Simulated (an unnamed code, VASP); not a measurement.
# NiSe2: VASP beside the unnamed code

Wanted: the spread between two codes on one cell, functional and k mesh. The structure shown is the start of the unnamed-code relaxation below; VASP solves that cell, so the two are compared at the walk's first step.

Method: plane waves, with VASP 6.6.1 beside it; RPBE, in the unnamed code.

## 1. Set-up

The cell holds 3 atoms: 2 Se and 1 Ni. Its edges and angles: a = 3.801 Å, b = 6.583 Å, c = 28.433 Å, α = 90.0°, β = 90.0°, γ = 30.0°. Vacuum lies along c. The height across the vacuum is the one that the program set for its solve, not the one typed.

## 2. The unnamed code: relaxation, RPBE

The unnamed code runs on its default PAW (the set named soft_2) files.

The two programs are compared at the cell with which this relaxation starts, whose forces are those of its first step.

input.yaml

```yaml
crystal:
  lattice:
    - [3.8005065179, 5.8e-09, 0.0]
    - [5.7007597719, 3.2913352004, 0.0]
    - [0.0, 0.0, 18.1434411]
  atoms:
    - { symbol: Se, position: [0.0, 0.3333333333, 0.56384437] }
    - { symbol: Se, position: [0.0, 0.3333333333, 0.43615563] }
    - { symbol: Ni, position: [0.0, 0.0, 0.5], spin: 1.0 }
  periodic: [true, true, false]
magnetization:
  spin_polarized: true
kpoints:
  mp_grid: { grid: [12, 12, 1] }
scf:
  occupations: { method: fermi_dirac, width: 0.05 }
hamiltonian:
  xc: rpbe
output:
  forces: true
  stress: true
relax:
  f_tol: 0.02
  max_steps: 50
  cell: {}
```

Run with:

```console
dft run input.yaml --threads 1 --pin off --max-ram 4096MiB --backend cpu --events-out ev --progress --plain --runs-dir out
```

Numbers of over 12 decimals in the logs are rounded to 6 here.

The program printed:

```text
Warning: crystal.periodic: the lattice vector that does not repeat stood 0.000° off the slab's normal, 18.143 Å along it as the deck builds it. The run solves the slab on a vector along the normal, 28.433 Å long, with every atom where it was (on the deck's vector they left 15.83 Å outside them, and the widest stretch free of ions among them is 1.16 Å). A fractional position that the run reports is one of the run's ce [...]
crystal.periodic: the lattice vector that does not repeat stood 0.000° off the slab's normal, 18.143 Å along it as the deck builds it. The run solves the slab on a vector along the normal, 28.433 Å long, with every atom where it was (on the deck's vector they left 15.83 Å outside them, and the widest stretch free of ions among them is 1.16 Å). A fractional position that the run reports is one of the run's cell, which [...]
Engine: dft, aarch64-unknown-linux-gnu
Pseudopotentials: kind: paw
Pseudopotential: Se, paw, valence charge 16, recommended cutoff 420 eV (normal), Se.paw
Pseudopotential: Ni, paw, valence charge 18, recommended cutoff 420 eV (normal), Ni.paw
Functional definition: RPBE
  parameter kappa = 0.804
  parameter beta = 0.066725
  exchange = rpbe_x(kappa = kappa, mu = beta*pi^2/3)
  correlation = pbe_c(beta = beta)
Crystal: 3 atoms, lattice volume = 355.666 Å³
Basis set: ecut = 420 eV, 6923 PW (Γ), exchange–correlation on 54×90×384 points (8 copies of the dense FFT grid, shifted against one another)
Bands: 31, of which v1, the nominal top of the filled ones, is band 25 counted from 1 (24 counted from 0)
Symmetry: 12 space group operations
Space group: P-6m2 (ITA 187), of the structure as read, at distance tolerance 7.1e-5 Å
Magnetic group: BNS 187.209 (UNI 1439), of the structure as read, at distance tolerance 7.1e-5 Å
k-points: 19 of 144 (time reversal used)
Non-local potential: Se, projectors of the file, l = 0: 2, l = 1: 2, l = 2: 3, l = 3: 1
Non-local potential: Ni, projectors of the file, l = 0: 3, l = 1: 2, l = 2: 3, l = 3: 1
PAW form: soft (Blöchl's): semilocal exchange-correlation on the pseudo side does not see the compensation charge
PAW frozen core: Se, regenerated for the run's functional, and the local potential with it (the file was generated under x = pbe(κ = 0.804, μ = 0.219515), c = pbe(β = 0.066725))
PAW frozen core: Ni, regenerated for the run's functional, and the local potential with it (the file was generated under x = pbe(κ = 0.804, μ = 0.219515), c = pbe(β = 0.066725))
PAW one-centre angular grid: Se, 590 points (default); XC on 64 Gauss nodes
PAW one-centre angular grid: Ni, 590 points (default); XC on 64 Gauss nodes
Initial density: superposition of atomic densities (neutral atoms: chi_scale 0, normalization atom)
Starting moments: Σ|m| = 1 μB on 1 of 3 sites
Initial wavefunctions: pseudopotential atomic-orbital guess
Functional: x = rpbe, c = pbe(β = 0.066725)
[...]
iter 7 did not close the SCF: its close was put off for a magnetic moment that had not settled (scf_convergence_deferred on its scf_iter line)
SCF iter   7: F=-16795.267805 eV  HF=-16795.267805 eV  |F-HF|=5.31e-8  |Δ(HF+E_count)|=  4.73e-10  Δρ=5.76e-7 (↑5.76e-7 ↓2.41e-7)  dr2=1.32e-9  dr2_m=2.36e-10  M=0.000 μB ∫|m|=0.000 μB  β_m=0.88  ethr=1.17e-11  ⟨swp⟩=2.0  Hψ=3618  notcnv=0
SCF iter   8: F=-16795.267805 eV  HF=-16795.267805 eV  |F-HF|=4.31e-9  |Δ(HF+E_count)|=   5.01e-8  Δρ=1.07e-6 (↑1.07e-6 ↓7.14e-7)  dr2=8.37e-9  dr2_m=9.76e-11  M=0.000 μB ∫|m|=0.000 μB  ethr=2.65e-12  ⟨swp⟩=1.8  Hψ=3606  notcnv=0
the starting moments were not kept: the SCF closed with an absolute magnetisation of 5.1e-5 μB, where they sum to 1 μB in size (1 site). That is at most 0.1 of that sum. Measured as dr2_m measures the in/out step, that magnetisation stands 3.5e-9 eV from none, at or under the dr2_threshold of 3.0e-7 eV: it is no larger than a step whose dr2_m would equal this threshold.
SCF 6 converged in 8 iterations: F = -16795.267805 eV  dr2 = 8.37e-9
relax step   6: F+E_penalty+E_count = -16795.26780531 eV  Δ(F+E_penalty+E_count) = -5.508e-4 eV  max|allowed force component| = 2.148e-3 eV/Å  Δτ_max = 0.0045 Å  P = -0.011 N/m  Ω = 321.509 Å³  energy of the carried Pulay correction = +1.009e-3 eV  fix = [c, alpha, beta]  reactions: c -0.000 N/m  (8 SCF iters, dr2 threshold 3.00e-7 eV, accepted)
Basis set: ecut = 420 eV, 6167 PW (Γ), exchange–correlation on 50×90×384 points (8 copies of the dense FFT grid, shifted against one another)
Initial wavefunctions: pseudopotential atomic-orbital guess (no wavefunctions were taken with the density)
iter 1 solved again at ethr=1.07e-6 eV; its pass at ethr=3.10e-3 eV (dr2=5.37e-4 eV) is discarded
SCF iter   1: F=—  HF=-16795.266512 eV  |F-HF|=—  |Δ(HF+E_count)|=         —  Δρ=1.06e-4 (↑1.06e-4 ↓1.05e-4)  dr2=1.24e-4  dr2_m=2.95e-10  M=0.000 μB ∫|m|=0.000 μB  β_m=0.65  ethr=1.07e-6  ⟨swp⟩=5.0  Hψ=10504  notcnv=0
preconditioner: auto → LDOS  [metal: Δε(μ)=0.070 eV  Ē_g=8.725 eV  σ=0.050 eV  W_gap=0.30  n_scr=14 (ndim 8)  ℏωp=9.7 eV  f_vac=0.785  D(μ)=2.82/eV (n_scr^D=10)]
spin=Collinear: LDOS preconditioning applied to the charge; magnetization (m = ρ↑ − ρ↓) channel mixes plain (no charge-response kernel on spin).
[...]
SCF iter   6: F=—  HF=-16795.266554 eV  |F-HF|=—  |Δ(HF+E_count)|=   1.98e-6  Δρ=2.82e-6 (↑2.55e-6 ↓2.82e-6)  dr2=4.76e-8  dr2_m=6.93e-11  M=0.000 μB ∫|m|=0.000 μB  β_m=0.26  ethr=3.43e-10  ⟨swp⟩=2.5  Hψ=1604  notcnv=0
SCF iter   7: F=—  HF=-16795.266554 eV  |F-HF|=—  |Δ(HF+E_count)|=   7.27e-7  Δρ=1.31e-6 (↑1.10e-6 ↓1.31e-6)  dr2=1.01e-8  dr2_m=4.86e-11  M=0.000 μB ∫|m|=0.000 μB  β_m=0.16  ethr=9.51e-11  ⟨swp⟩=2.2  Hψ=1728  notcnv=0
SCF iter   8: F=—  HF=-16795.266554 eV  |F-HF|=—  |Δ(HF+E_count)|=   7.13e-8  Δρ=7.15e-7 (↑7.15e-7 ↓5.64e-7)  dr2=3.35e-9  dr2_m=1.87e-11  M=0.000 μB ∫|m|=0.000 μB  β_m=0.08  ethr=2.03e-11  ⟨swp⟩=3.4  Hψ=2157  notcnv=0
SCF iter   9: F=—  HF=-16795.266554 eV  |F-HF|=—  |Δ(HF+E_count)|=   4.18e-9  Δρ=3.36e-7 (↑3.36e-7 ↓1.63e-7)  dr2=4.07e-10  dr2_m=3.48e-11  M=0.000 μB ∫|m|=0.000 μB  β_m=0.54  ethr=6.71e-12  ⟨swp⟩=2.4  Hψ=1621  notcnv=0
SCF iter  10: F=—  HF=-16795.266555 eV  |F-HF|=—  |Δ(HF+E_count)|=   3.39e-8  Δρ=1.46e-7 (↑1.46e-7 ↓6.21e-8)  dr2=5.40e-11  dr2_m=1.72e-11  M=0.000 μB ∫|m|=0.000 μB  β_m=0.77  ethr=1.00e-12  ⟨swp⟩=3.0  Hψ=2443  notcnv=0
SCF iter  11: F=—  HF=-16795.266555 eV  |F-HF|=—  |Δ(HF+E_count)|=   1.25e-8  Δρ=5.02e-8 (↑5.02e-8 ↓3.99e-8)  dr2=3.20e-12  dr2_m=5.76e-12  M=0.000 μB ∫|m|=0.000 μB  β_m=0.79  ethr=1.00e-12  ⟨swp⟩=2.3  Hψ=1598  notcnv=0
SCF iter  12: F=—  HF=-16795.266555 eV  |F-HF|=—  |Δ(HF+E_count)|=  7.97e-10  Δρ=5.32e-8 (↑5.32e-8 ↓2.44e-8)  dr2=1.03e-11  dr2_m=1.10e-12  M=0.000 μB ∫|m|=0.000 μB  β_m=0.62  ethr=1.00e-12  ⟨swp⟩=1.9  Hψ=1433  notcnv=0
iter 13 met the thresholds in force, and the SCF goes on: an eigenvalue changes by 0.92 meV, over its tolerance of 0.05 meV (output.eigenvalues, Limitations)
SCF iter  13: F=-16795.266555 eV  HF=-16795.266555 eV  |F-HF|=6.40e-10  |Δ(HF+E_count)|=  6.00e-10  Δρ=3.44e-8 (↑3.28e-8 ↓3.44e-8)  dr2=1.23e-11  dr2_m=2.45e-15  M=0.000 μB ∫|m|=0.000 μB  β_m=0.48  ethr=1.00e-12  ⟨swp⟩=6.4  Hψ=6291  notcnv=0
SCF iter  14: F=-16795.266555 eV  HF=-16795.266555 eV  |F-HF|=5.53e-10  |Δ(HF+E_count)|=  2.29e-10  Δρ=1.49e-8 (↑1.22e-8 ↓1.49e-8)  dr2=1.95e-12  dr2_m=6.83e-15  M=0.000 μB ∫|m|=0.000 μB  ethr=1.00e-12  ⟨swp⟩=4.9  Hψ=4877  notcnv=0
the starting moments were not kept: the SCF closed with an absolute magnetisation of 4.0e-7 μB, where they sum to 1 μB in size (1 site). That is at most 0.1 of that sum. Measured as dr2_m measures the in/out step, that magnetisation stands 2.3e-13 eV from none, at or under the dr2_threshold of 2.0e-11 eV: it is no larger than a step whose dr2_m would equal this threshold.
SCF 7 converged in 14 iterations: F = -16795.266555 eV  dr2 = 1.95e-12
relax step   7: F+E_penalty+E_count = -16795.26655454 eV  Δ(F+E_penalty+E_count) = +1.251e-3 eV  max|allowed force component| = 2.100e-3 eV/Å  Δτ_max = 0.0000 Å  P = -0.006 N/m  Ω = 321.509 Å³  fix = [c, alpha, beta]  reactions: c -0.000 N/m  stress off target by 6.11e-3 N/m on what of the cell is left free  SCF on the basis re-selected at this cell (its energy is not comparable with the rows above)  (14 SCF iters)
basis re-selected at this cell: Δ(F+E_penalty+E_count) = +1.251e-3 eV, ΔP = +0.005 N/m vs the last step (what re-selecting the basis moved, of the pressure what is left beyond the Pulay correction that the steps carried, after the strain that the cell walked since its last selection, with what the two solves' SCF thresholds leave and, on support functions, any second-order correction that the steps lacked; it is no measure of the basis error at this ecutwfc). The dense FFT grid was sized anew with the basis: this SCF ran on 25×45×192 points, the steps before it on 27×45×192, so part of this shift can come from that change (see relax.cell in the input reference). [rest of the remark cut]
SCF converged after 14 iterations
an eigenvalue changed by more than its tolerance at an iteration that met the thresholds in force, so the SCF went on 1 time: the last check found none over its tolerance
Magnetization: 0.0000 μB (25.0000 up, 25.0000 down)
Absolute magnetization: 0.0000 μB (∫|ρ↑−ρ↓|, with the PAW one-centre terms)
Spin contamination: 0.0000 ħ² per cell (⟨S²⟩ above its minimum at these occupations)
Per-site moments (μB) at R_I (Å): [(1.615042972078149e-8, 1.007465), (1.615042975705967e-8, 1.007465), (2.749006881462301e-7, 1.007465)]
Free energy (F): -16795.266555 eV
Harris-Foulkes:  -16795.266555 eV  (|F-HF|=5.53e-10)
Internal energy: -16795.244575 eV  (E = F + TS)
E sigma→0 (E₀):  -16795.255565 eV
Entropy (-TS):   -0.021979 eV (-7.326 meV/atom)
Fermi energy:    -4.036095 eV
--- Per-component energies (eV) ---
  E_band       = -1877.253811
  E_kinetic    = 516.511763
  E_local      = -125728.372533  (includes V_loc(G=0)·N_el)
  E_nonlocal   = -552.140687
  E_hartree    = 62141.303599
  E_xc         = -291.389762
  E_vxc        = -302.488254  (∫ρ·V_xc dr)
  E_paw        = -5474.121223  (= ΣΔE_a)
  E_vpaw       = -93.370456  (= ΣTr[D̂ρ^β])
  E_aug_tail   = -0.000569  (compensation charges beyond the density's cutoff)
  E_ewald      = 52593.558380
  E_core_change = -0.593543  (= ΣΔE_core)
  E_smearing   = -0.021979  (= −TS)
  E_closure    = -0.000000  (closes the sum)
  Σ components = -16795.266555   (vs F -16795.266555, Δ=0.00e0)
--- Forces (eV/Å), atoms counted from 1 ---
  atom   1  Se     0.00000000    -0.00000000    -0.00209999
  atom   2  Se     0.00000000    -0.00000000     0.00209999
  atom   3  Ni     0.00000000    -0.00000000    -0.00000000
  max |Σ_I F_I| component: 1.58e-16 eV/Å
--- 2D stress c σ (N/m, compression-positive) ---
       -0.006105       0.000000      -0.000000
        0.000000      -0.006105       0.000000
       -0.000000       0.000000      -0.000000
  P = ½ c Tr σ = -0.0061 N/m
--- Relaxed structure (6 steps of the walk, 6 accepted, 1 SCFs on fresh bases) ---
  F+E_penalty+E_count = -16795.26655454 eV   max|allowed force component| = 2.100e-3 eV/Å   (the final SCF, on the basis selected at the relaxed cell)
  cell:  # Å, volume = 321.5087 Å³
    - [3.613404, 5.474418076459785e-9, 0]
    - [5.420105, 3.129299, 0]
    - [0, 0, 28.433426]
  atoms:
    - { symbol: Se, position: [1.1102230246251565e-16, 0.333333, 0.363715] }
    - { symbol: Se, position: [1.1102230246251565e-16, 0.333333, 0.274387] }
    - { symbol: Ni, position: [0, -1.2335811386160037e-17, 0.319051] }
```

Elapsed: 4.8 min, on 1 thread of Arm Neoverse V2, shared host; peak memory 0.8 GiB.

In the SCF lines HF is the Harris–Foulkes energy and dr2 the Hartree energy of the density residual, in eV; the loop may stop once dr2 is under the threshold and the program's other checks hold. Hψ counts applications of the Hamiltonian.

[end of part 1 of 2]

[Lines on the potential files, build, host, timing and source positions are cut from VASP's logs without a mark.]

[Logs are printed without paths, hosts, clocks, repeated set-up lines and the standing remarks that a program may print on its own settings, such as how far it seeks lower states.]

[Hosts, paths, dates, database ids (printed as entryN), source tags and the programs' standing remarks are cut or masked in the printed files.]

[VASP runs that did not converge can be left out without a line of their own.]
